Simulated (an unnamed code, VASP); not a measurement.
# Mg2NiH4 (C2/c): VASP beside the unnamed code, part 2 of 3

One calculation is typed for both programs; each brings its own data sets. How far apart do they land? Of the first pair: The structure shown is the start of the unnamed-code relaxation below; VASP solves that cell, so the two are compared at the walk's first step.

VASP 6.6.1 and the unnamed code.

So far: Set-up; the unnamed code: relaxation, PBEsol.

### 3. VASP: single point, PBEsol, start cell, pair 1

Level of this step: PBEsol, no spin polarisation; plane waves and PAW (Mg, Ni, H) (VASP).

The same cell, functional, mesh and smearing now go to VASP, with its own data sets.

Lines of VASP's logs that name or quote its potential files are left out.

INCAR reads:

```
SYSTEM = Mg2NiH4
PREC = Accurate
ENCUT = 520
EDIFF = 1E-06
NELM = 120
ISMEAR = -1
SIGMA = 0.01
LREAL = .FALSE.
ALGO = Normal
GGA = PS
NBANDS = 56
LASPH = .TRUE.
LORBIT = 11
LWAVE = .FALSE.
LCHARG = .FALSE.
ISIF = 2
GGA_COMPAT = .FALSE.
EFERMI = MIDGAP
KPAR = 4
```

POSCAR reads:

```
Mg2NiH4
1.0
    7.1119270000     -3.1715960000      0.0000000000
    7.1119270000      3.1715960000      0.0000000000
   -2.5427200000      0.0000000000      5.8946580000
Mg Ni H
8 4 16
Direct
    0.7760571839      0.7520195143      0.5804494510
    0.2479805560      0.2239428864      0.9195505490
    0.2239428161      0.2479806263      0.4195505490
    0.7520194440      0.7760572542      0.0804494510
    0.9769437848      0.0230562856      0.7500000000
    0.0230562153      0.9769438551      0.2500000000
    0.4744294356      0.5255706348      0.7500000000
    0.5255705644      0.4744295059      0.2500000000
    0.8896883208      0.3501016973      0.5819245154
    0.6498983730      0.1103117495      0.9180754846
    0.1103116792      0.6498984434      0.4180754846
    0.3501016269      0.8896883912      0.0819245154
    0.9005961321      0.5152958678      0.8032024928
    0.4847042025      0.0994039382      0.6967975072
    0.0994038679      0.4847042728      0.1967975072
    0.5152957975      0.9005962024      0.3032024928
    0.8232003093      0.4542530105      0.3777727224
    0.5457470598      0.1767997610      0.1222272776
    0.1767996907      0.5457471301      0.6222272776
    0.4542529402      0.8232003796      0.8777727224
    0.7202106755      0.3003435874      0.5525039790
    0.6996564829      0.2797893948      0.9474960210
    0.2797893245      0.6996565532      0.4474960210
    0.3003435171      0.7202107458      0.0525039790
    0.1350521791      0.1132774080      0.5775665017
    0.8867226624      0.8649478912      0.9224334983
    0.8649478208      0.8867227327      0.4224334983
    0.1132773376      0.1350522495      0.0775665017
```

KPOINTS reads:

```
Automatic mesh
0
Gamma
5 5 5
0 0 0
```

PAW data sets: Mg, Ni and H (PBE family, release 64).

Started as:

```console
mpirun -np 4 vasp_std
```

Numbers of over 12 decimals in the logs are rounded to 6 here.

Output:

```text
[banner, memory and clock lines left out]
running    4 mpi-ranks, on    1 nodes
 distrk:  each k-point on    1 cores,    4 groups
 distr:  one band on    1 cores,    1 groups

 POSCAR found type information on POSCAR MgNiH
 POSCAR found :  3 types and      28 ions
|                                                                             |
|               ----> ADVICE to this user running VASP <----                  |
|                                                                             |
|     You have a (more or less) 'large supercell' and for larger cells it     |
|     might be more efficient to use real-space projection operators.         |
|     Therefore, try LREAL= Auto in the INCAR file.                           |
|     Mind: For very accurate calculation, you might also keep the            |
|     reciprocal projection scheme (i.e. LREAL=.FALSE.).                      |
|                                                                             |

|                                                                             |
|               ----> ADVICE to this user running VASP <----                  |
|                                                                             |
|     You enforced a specific xc type in the INCAR file but a different       |
|     [... a line on the potential file left out ...]
|     I HOPE YOU KNOW WHAT YOU ARE DOING!                                     |
|                                                                             |

 LDA part: xc-table for (Slater+PW92), standard interpolation
 POSCAR, INCAR and KPOINTS ok, starting setup
 FFT: planning ... GRIDC
 FFT: planning ... GRID_SOFT
 FFT: planning ... GRID
 WAVECAR not read
 entering main loop
       N       E                     dE             d eps       ncg     rms          rms(c)
DAV:   1     0.385047898768E+03    0.38505E+03   -0.27526E+04  4368   0.120E+03
DAV:   2    -0.669158435468E+02   -0.45196E+03   -0.42034E+03  4448   0.272E+02
DAV:   3    -0.107722910518E+03   -0.40807E+02   -0.39952E+02  5232   0.102E+02
DAV:   4    -0.108767054403E+03   -0.10441E+01   -0.10411E+01  5192   0.159E+01
DAV:   5    -0.108784815377E+03   -0.17761E-01   -0.17759E-01  5448   0.190E+00    0.270E+01
DAV:   6    -0.114207524109E+03   -0.54227E+01   -0.98295E+01  4904   0.123E+02    0.331E+01
DAV:   7    -0.998582440960E+02    0.14349E+02   -0.39344E+01  5328   0.967E+01    0.461E+00
DAV:   8    -0.996713615761E+02    0.18688E+00   -0.76343E+00  6304   0.180E+01    0.729E+00
DAV:   9    -0.990474065165E+02    0.62396E+00   -0.22169E+00  5264   0.188E+01    0.169E+00
DAV:  10    -0.990589985801E+02   -0.11592E-01   -0.21069E-01  4968   0.197E+00    0.124E+00
DAV:  11    -0.990472669764E+02    0.11732E-01   -0.25096E-02  5784   0.196E+00    0.255E-01
DAV:  12    -0.990476766802E+02   -0.40970E-03   -0.53820E-03  4912   0.296E-01    0.884E-02
DAV:  13    -0.990475978314E+02    0.78849E-04   -0.19621E-04  6680   0.161E-01    0.159E-02
DAV:  14    -0.990476058834E+02   -0.80521E-05   -0.64387E-05  5488   0.401E-02    0.709E-03
DAV:  15    -0.990476058668E+02    0.16676E-07   -0.45556E-06  5256   0.174E-02
   1 F= -.99047606E+02 E0= -.99047606E+02  d E =0.000000E+00
```

From OUTCAR (step 3):

```text
ion  position               nearest neighbor table
   1  0.776  0.752  0.580-  17 2.06  16 2.09  26 2.14  14 2.14  27 2.20  13 2.21   9 2.63  10 2.64
                            11 2.66   5 3.10   3 3.16   4 3.21   4 3.21   3 3.46   8 3.51
   2  0.248  0.224  0.920-  18 2.06  15 2.09  25 2.14  13 2.14  28 2.20  14 2.21  10 2.63   9 2.64
                            12 2.66   5 3.10   4 3.16   3 3.21   3 3.21   4 3.46   8 3.51
   3  0.224  0.248  0.420-  19 2.06  14 2.09  28 2.14  16 2.14  25 2.20  15 2.21  11 2.63  12 2.64
                             9 2.66   6 3.10   1 3.16   2 3.21   2 3.21   1 3.46   7 3.51
   4  0.752  0.776  0.080-  20 2.06  13 2.09  27 2.14  15 2.14  26 2.20  16 2.21  12 2.63  11 2.64
                            10 2.66   6 3.10   2 3.16   1 3.21   1 3.21   2 3.46   7 3.51
   5  0.977  0.023  0.750-  28 2.15  27 2.15  21 2.16  22 2.16  12 2.67  11 2.67   9 2.69  10 2.69
                             2 3.10   1 3.10   7 3.16   7 3.19   6 3.22   6 3.22
   6  0.023  0.977  0.250-  25 2.15  26 2.15  24 2.16  23 2.16   9 2.67  10 2.67  12 2.69  11 2.69
                             3 3.10   4 3.10   8 3.16   8 3.19   5 3.22   5 3.22
   7  0.474  0.526  0.750-  21 2.00  22 2.00  20 2.07  19 2.07  23 2.22  24 2.22  12 2.64  11 2.64
                             9 3.01  10 3.01   5 3.16   5 3.19   8 3.23   8 3.23   4 3.51   3 3.51
   8  0.526  0.474  0.250-  23 2.00  24 2.00  17 2.07  18 2.07  21 2.22  22 2.22   9 2.64  10 2.64
                            11 3.01  12 3.01   6 3.16   6 3.19   7 3.23   7 3.23   2 3.51   1 3.51
   9  0.890  0.350  0.582-  25 1.53  17 1.54  21 1.54  13 1.55   1 2.63   2 2.64   8 2.64   3 2.66
                             6 2.67   5 2.69   7 3.01
  10  0.650  0.110  0.918-  26 1.53  18 1.54  22 1.54  14 1.55   2 2.63   1 2.64   8 2.64   4 2.66
                             6 2.67   5 2.69   7 3.01
  11  0.110  0.650  0.418-  27 1.53  19 1.54  23 1.54  15 1.55   3 2.63   4 2.64   7 2.64   1 2.66
                             5 2.67   6 2.69   8 3.01
  12  0.350  0.890  0.082-  28 1.53  20 1.54  24 1.54  16 1.55   4 2.63   3 2.64   7 2.64   2 2.66
                             5 2.67   6 2.69   8 3.01
  13  0.901  0.515  0.803-   9 1.55   4 2.09   2 2.14   1 2.21
  14  0.485  0.099  0.697-  10 1.55   3 2.09   1 2.14   2 2.21
  15  0.099  0.485  0.197-  11 1.55   2 2.09   4 2.14   3 2.21
  16  0.515  0.901  0.303-  12 1.55   1 2.09   3 2.14   4 2.21
  17  0.823  0.454  0.378-   9 1.54   1 2.06   8 2.07
  18  0.546  0.177  0.122-  10 1.54   2 2.06   8 2.07
  19  0.177  0.546  0.622-  11 1.54   3 2.06   7 2.07
  20  0.454  0.823  0.878-  12 1.54   4 2.06   7 2.07
  21  0.720  0.300  0.553-   9 1.54   7 2.00   5 2.16   8 2.22
  22  0.700  0.280  0.947-  10 1.54   7 2.00   5 2.16   8 2.22
  23  0.280  0.700  0.447-  11 1.54   8 2.00   6 2.16   7 2.22
  24  0.300  0.720  0.053-  12 1.54   8 2.00   6 2.16   7 2.22
  25  0.135  0.113  0.578-   9 1.53   2 2.14   6 2.15   3 2.20
  26  0.887  0.865  0.922-  10 1.53   1 2.14   6 2.15   4 2.20
  27  0.865  0.887  0.422-  11 1.53   4 2.14   5 2.15   1 2.20
  28  0.113  0.135  0.078-  12 1.53   3 2.14   5 2.15   2 2.20

  LATTYP: Found a base centered monoclinic cell.
 ALAT       =    14.2238540000
 B/A-ratio  =     0.4459545212
 C/A-ratio  =     0.4513326601
 COS(beta)  =    -0.3960814392

 Subroutine GETGRP returns: Found  4 space group operations
 (whereof  2 operations were pure point group operations)

The static configuration has the point symmetry S_2 .
 The point group associated with its full space group is C_2h.

 Found     39 irreducible k-points:

   k-points           NKPTS =     39   k-points in BZ     NKDIM =     39   number of bands    NBANDS=     56

   dimension x,y,z NGX =    60 NGY =   60 NGZ =   48
   dimension x,y,z NGXF=   120 NGYF=  120 NGZF=   96

   ENCUT  =  520.0 eV  38.22 Ry    6.18 a.u.  14.48 14.48 11.94*2*pi/ulx,y,z

   NELECT =      72.0000    total number of electrons

 k-points in reciprocal lattice and weights: Automatic mesh
   0.00000000  0.00000000  0.00000000       0.008
   0.20000000 -0.00000000  0.00000000       0.032
   0.40000000  0.00000000 -0.00000000       0.032
   0.20000000  0.20000000  0.00000000       0.016
   0.40000000  0.20000000  0.00000000       0.032
  -0.40000000  0.20000000  0.00000000       0.032
  -0.20000000  0.20000000  0.00000000       0.016
   0.40000000  0.40000000 -0.00000000       0.016
  -0.40000000  0.40000000  0.00000000       0.016
[...]
-0.20000000 -0.40000000  0.40000000       0.032
  -0.20000000 -0.20000000  0.40000000       0.016

 average (electrostatic) potential at core
       1 -37.9941       2 -37.9941       3 -37.9941       4 -37.9941       5 -37.8525
       6 -37.8526       7 -37.9641       8 -37.9641       9 -87.8147      10 -87.8147
      11 -87.8147      12 -87.8147      13 -32.8037      14 -32.8037      15 -32.8037
      16 -32.8037      17 -32.9134      18 -32.9134      19 -32.9134      20 -32.9134
      21 -32.9276      22 -32.9276      23 -32.9276      24 -32.9276      25 -32.9875
      26 -32.9875      27 -32.9875      28 -32.9875

 E-fermi :   3.7454

 k-point     1 :       0.0000    0.0000    0.0000
  band No.  band energies     occupation
    ...
     32       1.8223      2.00000
     33       1.9691      2.00000
     34       2.6697      2.00000
     35       2.8562      2.00000
     36       2.9705      2.00000
     37       5.0964      0.00000
     38       5.1666      0.00000
     39       5.5545      0.00000
     40       5.9260      0.00000
     41       6.2963      0.00000
    ...

 k-point     2 :       0.2000   -0.0000    0.0000
  band No.  band energies     occupation
    ...
     32       2.0166      2.00000
     33       2.0252      2.00000
     34       2.4536      2.00000
     35       2.8064      2.00000
     36       2.8758      2.00000
     37       5.0392      0.00000
     38       5.0587      0.00000
     39       5.6169      0.00000
     40       5.6580      0.00000
     41       6.1027      0.00000
    ...

 k-point     3 :       0.4000    0.0000   -0.0000
  band No.  band energies     occupation
    ...
     32       2.0611      2.00000
     33       2.1487      2.00000
     34       2.3766      2.00000
     35       2.4761      2.00000
     36       2.7206      2.00000
     37       4.9718      0.00000
     38       5.2022      0.00000
     39       5.7157      0.00000
     40       5.8655      0.00000
     41       6.0278      0.00000
    ...

  Total       -0.1935246      0.2627087      0.4478283      0.0000000      0.0000000      0.0547123
  in kB       -1.1659852      1.5828188      2.6981643      0.0000000      0.0000000      0.3296411
  external PRESSURE =       1.0383326 kB  Pullay stress =       0.0000000 kB

  energy-cutoff  :      520.00
  volume of cell :      265.92
      direct lattice vectors                 reciprocal lattice vectors
     7.111927000 -3.171596000  0.000000000     0.070304434 -0.157649335  0.030326524
     7.111927000  3.171596000  0.000000000     0.070304434  0.157649335  0.030326524
    -2.542720000  0.000000000  5.894658000     0.000000000  0.000000000  0.169645126

 POSITION                                       TOTAL-FORCE (eV/Angst)
 -----------------------------------------------------------------------------------
      9.39165     -0.07624      3.42155        -0.026521     -0.024557      0.002406
      1.01813     -0.07624      5.42044         0.026521     -0.024557     -0.002406
      2.28949      0.07624      2.47311         0.026521      0.024557     -0.002406
     10.66301      0.07624      0.47422        -0.026521      0.024557      0.002406
      5.20489     -3.02535      4.42099        -0.000000     -0.036103      0.000000
      6.47625      3.02535      1.47366        -0.000000      0.036103      0.000000
      5.20489      0.16220      4.42099        -0.000000     -0.015390      0.000000
      6.47625     -0.16220      1.47366        -0.000000      0.015390      0.000000
      7.33763     -1.71135      3.43025        -0.014634      0.058840      0.046404
      3.07215     -1.71135      5.41174         0.014634      0.058840     -0.046404
      4.34351      1.71135      2.46441         0.014634     -0.058840     -0.046404
      8.60899      1.71135      0.48292        -0.014634     -0.058840      0.046404
      8.02740     -1.22202      4.73460         0.044676      0.009142      0.059267
      2.38237     -1.22202      4.10738        -0.044676      0.009142     -0.059267
      3.65373      1.22202      1.16005        -0.044676     -0.009142     -0.059267
      9.29876      1.22202      1.78727         0.044676     -0.009142      0.059267
      8.12458     -1.17015      2.22684         0.070754      0.004357     -0.132722
      4.82791     -1.17015      0.72049        -0.070754      0.004357      0.132722
      3.55655      1.17015      3.66782        -0.070754     -0.004357      0.132722
      6.85322      1.17015      5.17417         0.070754     -0.004357     -0.132722
      5.85324     -1.33165      3.25682        -0.095662     -0.016900     -0.056430
      4.55653     -1.33165      5.58517         0.095662     -0.016900      0.056430
      5.82789      1.33165      2.63784         0.095662      0.016900      0.056430
      7.12460      1.33165      0.30949        -0.095662      0.016900     -0.056430
      0.29751     -0.06906      3.40456        -0.009235     -0.152728     -0.006433
     10.11226     -0.06906      5.43743         0.009235     -0.152728      0.006433
     11.38362      0.06906      2.49010         0.009235      0.152728      0.006433
      1.56887      0.06906      0.45723        -0.009235      0.152728     -0.006433
 -----------------------------------------------------------------------------------
    total drift:                               -0.000380     -0.000095      0.000037

  FREE ENERGIE OF THE ION-ELECTRON SYSTEM (eV)
  ---------------------------------------------------
  free  energy   TOTEN  =       -99.0476058668 eV

  energy  without entropy=      -99.0476058668  energy(sigma->0) =      -99.04760587

 total charge
# of ion       s       p       d       tot
------------------------------------------
    1        0.162   0.142   0.035   0.340
    2        0.162   0.142   0.035   0.340
    3        0.162   0.142   0.035   0.340
    4        0.162   0.142   0.035   0.340
    5        0.167   0.141   0.034   0.342
    6        0.167   0.141   0.034   0.342
    7        0.159   0.144   0.034   0.338
    8        0.159   0.144   0.034   0.338
    9        0.528   0.773   8.496   9.797
   10        0.528   0.773   8.496   9.797
   11        0.528   0.773   8.496   9.797
   12        0.528   0.773   8.496   9.797
   13        0.540   0.017   0.000   0.557
   14        0.540   0.017   0.000   0.557
   15        0.540   0.017   0.000   0.557
   16        0.540   0.017   0.000   0.557
   17        0.537   0.019   0.000   0.557
   18        0.537   0.019   0.000   0.557
   19        0.537   0.019   0.000   0.557
   20        0.537   0.019   0.000   0.557
   21        0.544   0.019   0.000   0.563
   22        0.544   0.019   0.000   0.563
   23        0.544   0.019   0.000   0.563
   24        0.544   0.019   0.000   0.563
   25        0.536   0.020   0.000   0.557
   26        0.536   0.020   0.000   0.557
   27        0.536   0.020   0.000   0.557
   28        0.536   0.020   0.000   0.557
--------------------------------------------------
tot         12.044   4.536  34.260  50.841

[... 3 further parts left out ...]
```

This run has no spin polarisation, so a moment on Ni, if there is one, isn't seen. The gap is read on the k-mesh alone, so it is an upper bound where the band edges lie off the mesh. The PAW data sets were made with PBE, which is usual practice but a small mismatch for other functionals.

### 4. Side by side

Known differences besides the potentials themselves: the data sets hold 168 valence electrons in the unnamed code (on its default PAW (the set named soft_2) files) and 72 in VASP; the cutoff is 420 eV in the unnamed code and 520 eV in VASP; the unnamed code makes its cores anew for this functional, VASP keeps those of its PBE data sets. Total energies have different zeros and are not compared.

Forces on 7 of the 28 atoms, those with the largest forces and the largest differences (eV/Å; atoms numbered as in POSCAR):

```
atom         unnamed x, y, z            VASP x, y, z
 H18   -0.060, -0.006, 0.118    -0.071, 0.004, 0.133
 H19    -0.060, 0.006, 0.118   -0.071, -0.004, 0.133
 H20    0.060, 0.006, -0.118   0.071, -0.004, -0.133
 H25  -0.011, -0.133, -0.004  -0.009, -0.153, -0.006
 H26    0.011, -0.133, 0.004    0.009, -0.153, 0.006
 H27     0.011, 0.133, 0.004     0.009, 0.153, 0.006
 H28   -0.011, 0.133, -0.004   -0.009, 0.153, -0.006
```

The forces differ by 9.0 meV/Å r.m.s., which is 15.4 % of the r.m.s. force of 0.059 eV/Å (both taken over all components).

### 5. The unnamed code: relaxation, PBEsol

This run makes the geometry at which the two programs are then compared. The cell compared in this pair holds 263.89 Å³, against 265.92 Å³ for the pair before.

The structure compared here is the end of the unnamed-code relaxation.

This is the run of step 2 again, met here at its other cell.

[end of part 2 of 3]

[Lines on the potential files, build, host, timing and source positions are cut from VASP's logs without a mark.]

[Logs are printed without paths, hosts, clocks, repeated set-up lines and the standing remarks that a program may print on its own settings, such as how far it seeks lower states.]

[Hosts, paths, dates, database ids (printed as entryN), source tags and the programs' standing remarks are cut or masked in the printed files.]

[VASP runs that did not converge can be left out without a line of their own.]
